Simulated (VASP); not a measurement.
# EuHCl (P4/nmm) in VASP: single point with PBE

Aim: the single point of EuHCl with PBE.

Program: VASP 6.6.1. These are calculated values, not measurements. Logs are shortened: lines on timing, memory, paths and dates and some standing lists are left out, and cuts for length are marked.

## Step 1: The structure

It takes space group P4/nmm (No. 129, tetragonal). The conventional cell has a = 4.019 Å, b = 4.019 Å, c = 6.930 Å, α = 90.00°, β = 90.00°, γ = 90.00°. Eu (site symmetry 4mm) is surrounded by 4 H at 2.45 Å. H (site symmetry -4m2) is surrounded by 4 Eu at 2.45 Å. Cl (site symmetry 4mm) has 5 Eu at 3.02 to 3.10 Å and 4 H at 3.15 Å as nearest neighbours.

The cell comes from a database or a generator and needn't be the stable form of this composition.

## Step 2: Single point, PBE, collinear spin, typed start

INCAR reads:

```
SYSTEM = EuHCl
  PREC = Accurate
  ENCUT = 520
  EDIFF = 1E-7
  ISMEAR = 0
  SIGMA = 0.1
  LREAL = .FALSE.
  LASPH = .TRUE.
  NELM = 150
  ALGO = Normal
  ISIF = 2
  LWAVE = .FALSE.
  LCHARG = .FALSE.
  ISPIN = 2
  MAGMOM = 7 -7 0 0 0 0
  LORBIT = 11
  LMAXMIX = 6
  GGA = PE
  NBANDS = 38
```

KPOINTS reads:

```
regular mesh
0
G
  4 4 4
  0 0 0
```

POSCAR reads:

```
EuHCl
1.0
    4.0189770000      0.0000000000      0.0000000000
    0.0000000000      4.0189770000      0.0000000000
    0.0000000000      0.0000000000      6.9299880000
Eu H Cl
2 2 2
Direct
    0.0000000000      0.5000000000      0.7985440000
    0.5000000000      0.0000000000      0.2014570000
    0.0000000000      0.0000000000      0.0000000000
    0.5000000000      0.5000000000      0.0000000000
    0.0000000000      0.5000000000      0.3505510000
    0.5000000000      0.0000000000      0.6494490000
```

Potentials or basis: VASP PAW PBE potentials, release 64 (Eu, H, Cl).

Run with:

```
> cat potpaw_PBE.64/Eu/POTCAR potpaw_PBE.64/H/POTCAR potpaw_PBE.64/Cl/POTCAR > POTCAR
> mpirun -np 1 vasp_std > vasp.out
```

OUTCAR:

```text
SYSTEM = EuHCl
   PREC = Accurate
   ENCUT = 520
   EDIFF = 1E-7
   ISMEAR = 0
   LREAL = .FALSE.
   LASPH = .TRUE.
   NELM = 150
   ISIF = 2
   ISPIN = 2
   LORBIT = 11
   GGA = PE

 ion  position               nearest neighbor table
   1  0.000  0.500  0.799-   6 3.02   6 3.02   6 3.02   6 3.02   5 3.10
   2  0.500  0.000  0.201-   5 3.02   5 3.02   5 3.02   5 3.02   6 3.10
   3  0.000  0.000  0.000-
   4  0.500  0.500  0.000-
   5  0.000  0.500  0.351-   2 3.02   2 3.02   2 3.02   2 3.02   1 3.10
   6  0.500  0.000  0.649-   1 3.02   1 3.02   1 3.02   1 3.02   2 3.10

  LATTYP: Found a simple tetragonal cell.
 ALAT       =     4.0189770000
 C/A-ratio  =     1.7243164119

  Lattice vectors:

 A1 = (   4.0189770000,   0.0000000000,   0.0000000000)
 A2 = (   0.0000000000,   4.0189770000,   0.0000000000)
 A3 = (   0.0000000000,   0.0000000000,   6.9299880000)

Analysis of symmetry for initial positions (statically):
=====================================================================
 Subroutine PRICEL returns:
 Original cell was already a primitive cell.

 Routine SETGRP: Setting up the symmetry group for a
 simple tetragonal supercell.

 Subroutine GETGRP returns: Found 16 space group operations
 (whereof  8 operations were pure point group operations)
 out of a pool of 16 trial point group operations.

The static configuration has the point symmetry D_2d.
 The point group associated with its full space group is D_4h.

Analysis of symmetry for dynamics (positions and initial velocities):
=====================================================================
 Subroutine PRICEL returns:
 Original cell was already a primitive cell.

 Routine SETGRP: Setting up the symmetry group for a
 simple tetragonal supercell.

 Subroutine GETGRP returns: Found 16 space group operations
 (whereof  8 operations were pure point group operations)
 out of a pool of 16 trial point group operations.

The dynamic configuration has the point symmetry D_2d.
 The point group associated with its full space group is D_4h.

Analysis of structural, dynamic, and magnetic symmetry:
=====================================================================
 Subroutine PRICEL returns:
 Original cell was already a primitive cell.

 Routine SETGRP: Setting up the symmetry group for a
 simple tetragonal supercell.

 Subroutine GETGRP returns: Found 16 space group operations
 (whereof  8 operations were pure point group operations)
 out of a pool of 16 trial point group operations.

The overall configuration has the point symmetry D_2d.
 The point group associated with its full space group is D_4h.

 Subroutine INISYM returns: Found 16 space group operations
 (whereof  8 operations are pure point group operations),
 and found     1 'primitive' translations

----------------------------------------------------------------------------------------

                                     Primitive cell

  volume of cell :     111.9344

  direct lattice vectors                    reciprocal lattice vectors
     4.018977000  0.000000000  0.000000000     0.248819538  0.000000000  0.000000000
     0.000000000  4.018977000  0.000000000     0.000000000  0.248819538  0.000000000
     0.000000000  0.000000000  6.929988000     0.000000000  0.000000000  0.144300394

  length of vectors
     4.018977000  4.018977000  6.929988000     0.248819538  0.248819538  0.144300394

  position of ions in fractional coordinates (direct lattice)
     0.000000000  0.500000000  0.798544000
     0.500000000  0.000000000  0.201457000
     0.000000000  0.000000000  0.000000000
     0.500000000  0.500000000  0.000000000
     0.000000000  0.500000000  0.350551000
     0.500000000  0.000000000  0.649449000

  ion indices of the primitive-cell ions
   primitive index   ion index
                 1           1
                 2           2
                 3           3
                 4           4
                 5           5
                 6           6

----------------------------------------------------------------------------------------

 KPOINTS: regular mesh

Automatic generation of k-mesh.
 Grid dimensions read from file:
 generate k-points for:    4    4    4

 Generating k-lattice:

  Cartesian coordinates                     Fractional coordinates (reciprocal lattice)
     0.062204884  0.000000000  0.000000000     0.250000000  0.000000000  0.000000000
     0.000000000  0.062204884  0.000000000     0.000000000  0.250000000  0.000000000
     0.000000000  0.000000000  0.036075099     0.000000000  0.000000000  0.250000000

  Length of vectors
     0.062204884  0.062204884  0.036075099

  Shift w.r.t. Gamma in fractional coordinates (k-lattice)
     0.000000000  0.000000000  0.000000000

 Subroutine IBZKPT returns following result:
 ===========================================

 Found     18 irreducible k-points:

 Following reciprocal coordinates:
            Coordinates               Weight
  0.000000  0.000000  0.000000      1.000000
  0.250000  0.000000  0.000000      4.000000
  0.500000  0.000000  0.000000      2.000000
  0.250000  0.250000  0.000000      4.000000
  0.500000  0.250000  0.000000      4.000000
  0.500000  0.500000  0.000000      1.000000
[... 10 lines left out ...]
  0.500000  0.250000  0.500000      4.000000
  0.500000  0.500000  0.500000      1.000000
   k-points           NKPTS =     18   k-points in BZ     NKDIM =     18   number of bands    NBANDS=     38
   number of dos      NEDOS =    301   number of ions     NIONS =      6
   total plane-waves  NPLWV =  48600
   dimension x,y,z NGX =    30 NGY =   30 NGZ =   54
   dimension x,y,z NGXF=    60 NGYF=   60 NGZF=  108
   ions per type =               2   2   2
   NGX,Y,Z   is equivalent  to a cutoff of  12.41, 12.41, 12.95 a.u.
   NGXF,Y,Z  is equivalent  to a cutoff of  24.82, 24.82, 25.91 a.u.
 SYSTEM =  EuHCl
   PREC   = accura    normal or accurate (medium, high low for compatibility)
   ISTART =      0    job   : 0-new  1-cont  2-samecut
   ICHARG =      2    charge: 1-file 2-atom 10-const
   ISPIN  =      2    spin polarized calculation?
   LNONCOLLINEAR =      F non collinear calculations
   LSORBIT =      F    spin-orbit coupling
   LASPH  =      T    aspherical Exc in radial PAW
   ENCUT  =  520.0 eV  38.22 Ry    6.18 a.u.   7.47  7.47 12.89*2*pi/ulx,y,z
   NELM   =    150;   NELMIN=  2; NELMDL= -5     # of ELM steps
   EDIFF  = 0.1E-06   stopping-criterion for ELM
   LREAL  =      F    real-space projection
   EDIFFG = 0.1E-05   stopping-criterion for IOM
   NSW    =      0    number of steps for IOM
   IBRION =     -1    ionic relax: 0-MD 1-quasi-New 2-CG
   NFREE  =      0    steps in history (QN), initial steepest desc. (CG)
   ISIF   =      2    stress and relaxation
   ISYM   =      2    0-nonsym 1-usesym 2-fastsym
   POTIM  = 0.5000    time-step for ionic-motion
   TEBEG  =    0.0;   TEEND  =   0.0 temperature during run
   PSTRESS=    0.0 pullay stress
   NELECT =      50.0000    total number of electrons
   NUPDOWN=      -1.0000    fix difference up-down
   EMIN   =  10.00;   EMAX   =-10.00  energy-range for DOS
   EFERMI =   0.00;   METHOD = LEGACY
   ISMEAR =     0;   SIGMA  =   0.10  broadening in eV -4-tet -1-fermi 0-gaus
   EFERMI_NEDOS =   21; number of points for ismear=-14 and -15
   IALGO  =     38    algorithm
   IMIX   =      4    mixing-type and parameters
     AMIX     =   0.40;   BMIX     =  1.00
     AMIX_MAG =   1.60;   BMIX_MAG =  1.00
  volume/ion in A,a.u.               =      18.66       125.90
  Fermi-wavevector in a.u.,A,eV,Ry     =   1.251441  2.364880 21.308141  1.566104
  Thomas-Fermi vector in A             =   2.385388
   LORBIT       =     11    0 simple, 1 ext, 2 COOP (PROOUT), +10 PAW based schemes
   GGA     = PE    functional components
   LHFCALC =     F    Hartree Fock is set to
   AEXX    =    0.0000 exact exchange contribution
   IVDW    =     0    specifies the selected vdW correction
   LEPSILON=     F    determine dielectric tensor
   LRPA    =     F    only Hartree local field effects (RPA)
 spin polarized calculation
 Gauss-broadening in eV      SIGMA  =   0.10
  energy-cutoff  :      520.00
  volume of cell :      111.93
 maximum number of plane-waves:      3042
 NGX is ok and might be reduce to    30
   NGX = 15   NGY = 15   NGZ = 25

 number of electron      50.0000000 magnetization       0.0000000

 number of electron      49.9999996 magnetization      -0.0000000

 Free energy of the ion-electron system (eV)
  ---------------------------------------------------
  ext. energy  EPLUGINS =         0.00000000
  ---------------------------------------------------
  free energy    TOTEN  =       -42.37430766 eV

  energy without entropy =      -42.37406169  energy(sigma->0) =      -42.37418468

 E-fermi :   4.6930     XC(G=0):  -9.6466

 val. band max:        4.4626271423   @ k =   0.5000   0.0000   0.0000
 cond. band min:       4.8422257797   @ k =   0.0000   0.0000   0.5000
 fundamental gap:      0.3795986375
 Fermi energy:         4.6930073182

 spin component 1

 k-point     1 :       0.0000    0.0000    0.0000
  band No.  band energies     occupation
      1     -37.0835      1.00000
      2     -33.9698      1.00000
      3     -16.0451      1.00000
      4     -15.8846      1.00000
      5     -15.8846      1.00000
      6     -13.9616      1.00000
[... 29 lines left out ...]
     36       9.0446      0.00000
     37       9.0448      0.00000

 k-point     2 :       0.2500    0.0000    0.0000
  band No.  band energies     occupation
      1     -37.0792      1.00000
      2     -33.9639      1.00000
      3     -16.0745      1.00000
      4     -15.9971      1.00000
      5     -15.8706      1.00000
      6     -14.1064      1.00000
[... 29 lines left out ...]
     36       9.1231      0.00000
     37       9.2301      0.00000
[... 598 lines left out ...]
     36       9.1777      0.00000
     37       9.2039      0.00000

 k-point    18 :       0.5000    0.5000    0.5000
  band No.  band energies     occupation
      1     -37.0666      1.00000
      2     -33.9468      1.00000
      3     -16.0848      1.00000
      4     -16.0848      1.00000
      5     -15.9466      1.00000
      6     -13.8791      1.00000
[... 29 lines left out ...]
     36       9.2104      0.00000
     37       9.2896      0.00000
 Fermi energy:         4.6930073182

 spin component 2

 k-point     1 :       0.0000    0.0000    0.0000
  band No.  band energies     occupation
      1     -37.0836      1.00000
      2     -33.9697      1.00000
      3     -16.0451      1.00000
      4     -15.8847      1.00000
      5     -15.8847      1.00000
      6     -13.9616      1.00000
[... 29 lines left out ...]
     36       9.0449      0.00000
     37       9.0454      0.00000

 k-point     2 :       0.2500    0.0000    0.0000
  band No.  band energies     occupation
      1     -37.0793      1.00000
      2     -33.9638      1.00000
      3     -16.0746      1.00000
      4     -15.9972      1.00000
      5     -15.8707      1.00000
      6     -14.1064      1.00000
[... 29 lines left out ...]
     36       9.1229      0.00000
     37       9.2293      0.00000
[... 598 lines left out ...]
     36       9.1773      0.00000
     37       9.2006      0.00000

 k-point    18 :       0.5000    0.5000    0.5000
  band No.  band energies     occupation
      1     -37.0667      1.00000
      2     -33.9467      1.00000
      3     -16.0848      1.00000
      4     -16.0848      1.00000
      5     -15.9466      1.00000
      6     -13.8790      1.00000
[... 29 lines left out ...]
     36       9.2105      0.00000
     37       9.2920      0.00000
 [bands above 37 left out]

------------------------ aborting loop because EDIFF is reached ----------------------------------------

  FORCE on cell =-STRESS in cart. coord.  units (eV):
  Direction    XX          YY          ZZ          XY          YZ          ZX
  --------------------------------------------------------------------------------------
  -------------------------------------------------------------------------------------
  Total       -0.0337293     -0.0337293      0.1768936      0.0000000      0.0000000      0.0000000
  in kB       -0.4827852     -0.4827852      2.5319734      0.0000000      0.0000000      0.0000000
  external PRESSURE =       0.5221343 kB  Pullay stress =       0.0000000 kB

 VOLUME and BASIS-vectors are now :
 -----------------------------------------------------------------------------
  energy-cutoff  :      520.00
  volume of cell :      111.93
      direct lattice vectors                 reciprocal lattice vectors
     4.018977000  0.000000000  0.000000000     0.248819538  0.000000000  0.000000000
     0.000000000  4.018977000  0.000000000     0.000000000  0.248819538  0.000000000
     0.000000000  0.000000000  6.929988000     0.000000000  0.000000000  0.144300394

 POSITION                                       TOTAL-FORCE (eV/Angst)
 -----------------------------------------------------------------------------------
      0.00000      2.00949      5.53390         0.000000      0.000000      0.052272
      2.00949      0.00000      1.39609         0.000000      0.000000     -0.052272
      0.00000      0.00000      0.00000         0.000000      0.000000     -0.000000
      2.00949      2.00949      0.00000         0.000000     -0.000000     -0.000000
      0.00000      2.00949      2.42931         0.000000      0.000000     -0.014084
      2.00949      0.00000      4.50067         0.000000     -0.000000      0.014084
 -----------------------------------------------------------------------------------
    total drift:                                0.000000      0.000000     -0.003938

  FREE ENERGIE OF THE ION-ELECTRON SYSTEM (eV)
  ---------------------------------------------------
  free  energy   TOTEN  =       -42.3743076637 eV

  energy  without entropy=      -42.3740616866  energy(sigma->0) =      -42.37418468

 total charge

# of ion       s       p       d       f       tot
--------------------------------------------------
    1        2.024   5.766   0.257   6.747  14.795
    2        2.024   5.766   0.257   6.747  14.795
    3        0.540   0.003   0.000   0.000   0.543
    4        0.540   0.003   0.000   0.000   0.543
    5        1.593   3.563   0.000   0.000   5.155
    6        1.593   3.563   0.000   0.000   5.155
--------------------------------------------------
tot          8.315  18.661   0.515  13.495  40.986

 magnetization (x)

# of ion       s       p       d       f       tot
--------------------------------------------------
    1       -0.016  -0.117   0.055   6.721   6.643
    2        0.016   0.117  -0.055  -6.721  -6.643
    3        0.000   0.000   0.000   0.000   0.000
    4        0.000   0.000   0.000   0.000   0.000
    5        0.001   0.014   0.000   0.000   0.015
    6       -0.001  -0.014   0.000   0.000  -0.015
--------------------------------------------------
tot          0.000   0.000   0.000  -0.000  -0.000
```

Wall time 5 min (1 thread of Intel Xeon Platinum 8488C (Sapphire Rapids), shared host); peak memory 0.33 GiB.

Results:

```yaml
Free_energy: -42.3743 eV
Pressure: 0.1 GPa
Largest_force: 0.052 eV/Å
Band_gap_on_the_k_mesh: 0.38 eV, indirect (least direct gap 0.42 eV)
Net_moment: 0.00 μB per cell
Site_moments: Eu +6.64, -6.64; H +0.00; Cl +0.01, -0.01 μB
Valence_electrons_inside_the_program's_atomic_spheres: Eu 14.79; H 0.54; Cl 5.16
```

Forces in eV/Å, atoms in the order of the input:
```
Eu   0.000  0.000  0.052
Eu   0.000  0.000 -0.052
H    0.000  0.000  0.000
H    0.000  0.000  0.000
Cl   0.000  0.000 -0.014
Cl   0.000  0.000  0.014
```

Levels at points of the mesh, in eV from the valence-band top:
Spin up:
| k point | band 21 | band 22 | band 23 | band 24 | band 25 | band 26 | band 27 | band 28 | band 29 | band 30 |
| --- | --- | --- | --- | --- | --- | --- | --- | --- | --- | --- |
| (0.00, 0.00, 0.00) | -0.09 | -0.09 | -0.08 | -0.05 | -0.05 | 0.75 | 1.44 | 2.15 | 2.15 | 2.51 |
| (0.50, 0.00, 0.00) | -0.07 | -0.07 | -0.05 | -0.05 | 0.00 | 1.37 | 1.97 | 2.04 | 2.40 | 2.55 |
| (0.50, 0.50, 0.00) | -0.14 | -0.08 | -0.08 | -0.05 | -0.04 | 0.86 | 1.23 | 4.26 | 4.26 | 4.46 |
| (0.00, 0.00, 0.50) | -0.10 | -0.10 | -0.09 | -0.04 | -0.04 | 0.38 | 1.22 | 2.26 | 2.26 | 3.06 |
| (0.50, 0.00, 0.50) | -0.07 | -0.06 | -0.06 | -0.05 | -0.04 | 1.82 | 1.94 | 2.56 | 3.02 | 3.31 |
| (0.50, 0.50, 0.50) | -0.14 | -0.08 | -0.08 | -0.07 | -0.05 | 2.18 | 2.22 | 3.73 | 3.73 | 4.13 |
Spin down:
| k point | band 22 | band 23 | band 24 | band 25 | band 26 | band 27 | band 28 | band 29 |
| --- | --- | --- | --- | --- | --- | --- | --- | --- |
| (0.00, 0.00, 0.00) | -0.09 | -0.08 | -0.05 | -0.05 | 0.75 | 1.44 | 2.15 | 2.15 |
| (0.50, 0.00, 0.00) | -0.07 | -0.05 | -0.05 | 0.00 | 1.37 | 1.97 | 2.04 | 2.40 |
| (0.50, 0.50, 0.00) | -0.08 | -0.08 | -0.05 | -0.04 | 0.86 | 1.23 | 4.26 | 4.26 |
| (0.00, 0.00, 0.50) | -0.10 | -0.09 | -0.04 | -0.04 | 0.38 | 1.22 | 2.26 | 2.26 |
| (0.50, 0.00, 0.50) | -0.06 | -0.06 | -0.05 | -0.04 | 1.82 | 1.94 | 2.56 | 3.02 |
| (0.50, 0.50, 0.50) | -0.08 | -0.08 | -0.07 | -0.05 | 2.18 | 2.22 | 3.73 | 3.73 |

Caveat: spin-orbit coupling is left out, which moves the levels of the heavy elements; without U or exact exchange the f levels are misplaced, which can shift volumes.
